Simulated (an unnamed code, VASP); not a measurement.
# Cross-check of VN between VASP and the unnamed code, part 2 of 2

Aim: how closely do two programs agree when they are given the same cell, functional and k mesh?  The cell comes out of the VASP series on this material, whose earlier steps may have relaxed, scaled or displaced it; both programs get it as it stands.

VASP 6.6.1 and the unnamed code.

So far: Set-up; the unnamed code: relaxation of cell and atoms, PBEsol; VASP: relaxation of cell and atoms, PBEsol.

## Step 3: VASP: relaxation of cell and atoms, PBEsol (continued)

Level of this step: PBEsol, spin-polarised from a ferromagnetic start (one magnetic atom a cell); plane waves and PAW (V_sv, N) (VASP).

Numbers of over 12 decimals in the logs are rounded to 6 here.

Parts of OUTCAR (step 3):

```text
ion  position               nearest neighbor table
   1  0.500  0.500  0.500-   2 2.04   2 2.04   2 2.04   2 2.04   2 2.04   2 2.04
   2  0.000  0.000  0.000-   1 2.04   1 2.04   1 2.04   1 2.04   1 2.04   1 2.04

  LATTYP: Found a face centered cubic cell.
 ALAT       =     4.0757986636

 Subroutine GETGRP returns: Found 48 space group operations
 (whereof 48 operations were pure point group operations)

The static configuration has the point symmetry O_h .

 Found    256 irreducible k-points:

   k-points           NKPTS =    256   k-points in BZ     NKDIM =    256   number of bands    NBANDS=     18

   dimension x,y,z NGX =    24 NGY =   24 NGZ =   24
   dimension x,y,z NGXF=    48 NGYF=   48 NGZF=   48

   ENCUT  =  520.0 eV  38.22 Ry    6.18 a.u.   5.36  5.36  5.36*2*pi/ulx,y,z

   NELECT =      18.0000    total number of electrons

 k-points in reciprocal lattice and weights: Automatic mesh
   0.00000000  0.00000000  0.00000000       0.000
   0.05000000  0.00000000  0.00000000       0.001
   0.10000000  0.00000000  0.00000000       0.001
   0.15000000  0.00000000  0.00000000       0.001
   0.20000000  0.00000000  0.00000000       0.001
   0.25000000  0.00000000  0.00000000       0.001
   0.30000000  0.00000000  0.00000000       0.001
   0.35000000  0.00000000  0.00000000       0.001
   0.40000000  0.00000000  0.00000000       0.001
[...]
-0.30000000  0.50000000  0.20000000       0.002
  -0.25000000  0.50000000  0.25000000       0.001

 average (electrostatic) potential at core
       1 -69.0264       2 -57.7128

 E-fermi :  12.3517

 spin component 1
 k-point     1 :       0.0000    0.0000    0.0000
  band No.  band energies     occupation
    ...
      9      10.7174      1.00000
     10      10.7174      1.00000
     11      10.7174      1.00000
     12      11.8250      1.00000
     13      11.8250      1.00000
     14      18.6885      0.00000
     15      26.3194      0.00000
     16      32.5904      0.00000
     17      32.5904      0.00000
     18      32.5904      0.00000

 k-point     2 :       0.0500    0.0000    0.0000
  band No.  band energies     occupation
    ...
      9      10.8242      1.00000
     10      10.8242      1.00000
     11      11.0226      1.00000
     12      12.1603      1.00000
     13      12.1603      1.00000
     14      18.8232      0.00000
     15      26.3237      0.00000
     16      32.5302      0.00000
     17      32.5302      0.00000
     18      32.5585      0.00000

 k-point     3 :       0.1000    0.0000    0.0000
  band No.  band energies     occupation
    ...
      7       9.0675      1.00000
      8       9.0675      1.00000
      9      10.9920      1.00000
     10      10.9920      1.00000
     11      11.4077      1.00000
     12      12.8718      0.00000
     13      12.8718      0.00000
     14      19.1887      0.00000
     15      26.2896      0.00000
     16      32.3219      0.00000
    ...

 k-point     4 :       0.1500    0.0000    0.0000
  band No.  band energies     occupation
    ...
      7       8.4168      1.00000
      8       8.4168      1.00000
      9      11.2131      1.00000
     10      11.2131      1.00000
     11      11.7347      1.00000
     12      13.6891      0.00000
     13      13.6891      0.00000
     14      19.6824      0.00000
     15      26.1290      0.00000
     16      31.8991      0.00000
    ...

 k-point     5 :       0.2000    0.0000    0.0000
  band No.  band energies     occupation
    ...
      7       7.8141      1.00000
      8       7.8141      1.00000
      9      11.4913      1.00000
     10      11.4913      1.00000
     11      12.0378      1.00000
     12      14.5202      0.00000
     13      14.5202      0.00000
     14      20.1549      0.00000
     15      25.8499      0.00000
     16      31.2267      0.00000
    ...

 k-point     6 :       0.2500    0.0000    0.0000
  band No.  band energies     occupation
    ...
      6       6.0496      1.00000
      7       7.2830      1.00000
      8       7.2830      1.00000
      9      11.8120      1.00000
     10      11.8120      1.00000
     11      12.3540      0.47462
     12      15.3192      0.00000
     13      15.3192      0.00000
     14      20.4167      0.00000
     15      25.6282      0.00000
    ...

  Total       -0.0017927     -0.0017927     -0.0017927      0.0000000     -0.0000000      0.0000000
  in kB       -0.1696846     -0.1696846     -0.1696846      0.0000000     -0.0000000      0.0000000
  external PRESSURE =      -0.1696846 kB  Pullay stress =       0.0000000 kB

  energy-cutoff  :      520.00
  volume of cell :       16.93
      direct lattice vectors                 reciprocal lattice vectors
     0.000000000  2.037899332  2.037899332    -0.245350686  0.245350686  0.245350686
     2.037899332  0.000000000  2.037899332     0.245350686 -0.245350686  0.245350686
     2.037899332  2.037899332  0.000000000     0.245350686  0.245350686 -0.245350686

 POSITION                                       TOTAL-FORCE (eV/Angst)
 -----------------------------------------------------------------------------------
      2.03790      2.03790      2.03790         0.000000      0.000000      0.000000
      0.00000      0.00000      0.00000        -0.000000      0.000000      0.000000
 -----------------------------------------------------------------------------------
    total drift:                                0.000000     -0.000000      0.000000

  FREE ENERGIE OF THE ION-ELECTRON SYSTEM (eV)
  ---------------------------------------------------
  free  energy   TOTEN  =       -20.5629271242 eV

  energy  without entropy=      -20.5610006739  energy(sigma->0) =      -20.56196390

 reached required accuracy - stopping structural energy minimisation

 total charge
# of ion       s       p       d       tot
------------------------------------------
    1        2.251   6.304   3.207  11.761
    2        1.241   2.521   0.000   3.761
--------------------------------------------------
tot          3.492   8.824   3.207  15.523

 magnetization (x)
# of ion       s       p       d       tot
------------------------------------------
    1        0.000   0.000   0.000   0.000
    2       -0.000  -0.000   0.000  -0.000
--------------------------------------------------
tot          0.000  -0.000   0.000   0.000

[... 6 further parts left out ...]
```

The moments of the start collapse, so the state is non-magnetic; other starts or orders were not tried.

## Step 4: Differences

Known differences besides the PAW data sets themselves: both relaxations stop at a tolerance, which leaves soft axes loose, and VASP keeps its plane-wave basis; the cutoff is 420 eV in the unnamed code and 520 eV in VASP; the unnamed code makes its cores anew for this functional, VASP keeps those of its PBE data sets; the unnamed code adds a Pulay correction to the stress that steers its cell, VASP none. Total energies have different zeros and are not compared.

Compared:

```
                                         quantity  unnamed  VASP  difference
                                      volume (Å³)   16.89  16.93     -0.21 %
edge a after relaxation, in the typed setting (Å)   2.880  2.882     -0.07 %
```

The walks stopped with -0.01 GPa left in the unnamed code and -0.02 GPa in VASP; each walk ends within a tolerance, so the volume difference is uncertain by about these residues over the bulk modulus, most in soft cells.

## Step 5: What came out

| Item | Value |
| --- | --- |
| difference in volume (relaxation of cell and atoms, PBEsol) | -0.21 % |

In words: The difference in volume is -0.21 % (relaxation of cell and atoms, PBEsol), within the 1.2 % picked in this series as the mark of a large difference, as far as the stopping tolerances let one tell. How closely two codes agree says nothing of how well the functional describes the real material.

Run times and hardware (cell relaxation, PBEsol, spin-polarised, VN, 2 atoms, k-mesh 20×20×20), on shared hosts:

| program | cutoff | hardware | wall time |
| --- | --- | --- | --- |
| VASP | 520 eV | 4 MPI ranks of AMD EPYC 7R43 (Zen 3) | not given |
| unnamed code | 420 eV | 4 threads of Arm Neoverse N1 | 14 s |

[Lines on the potential files, build, host, timing and source positions are cut from VASP's logs without a mark.]

[Logs are printed without paths, hosts, clocks, repeated set-up lines and the standing remarks that a program may print on its own settings, such as how far it seeks lower states.]

[Hosts, paths, dates, database ids (printed as entryN), source tags and the programs' standing remarks are cut or masked in the printed files.]
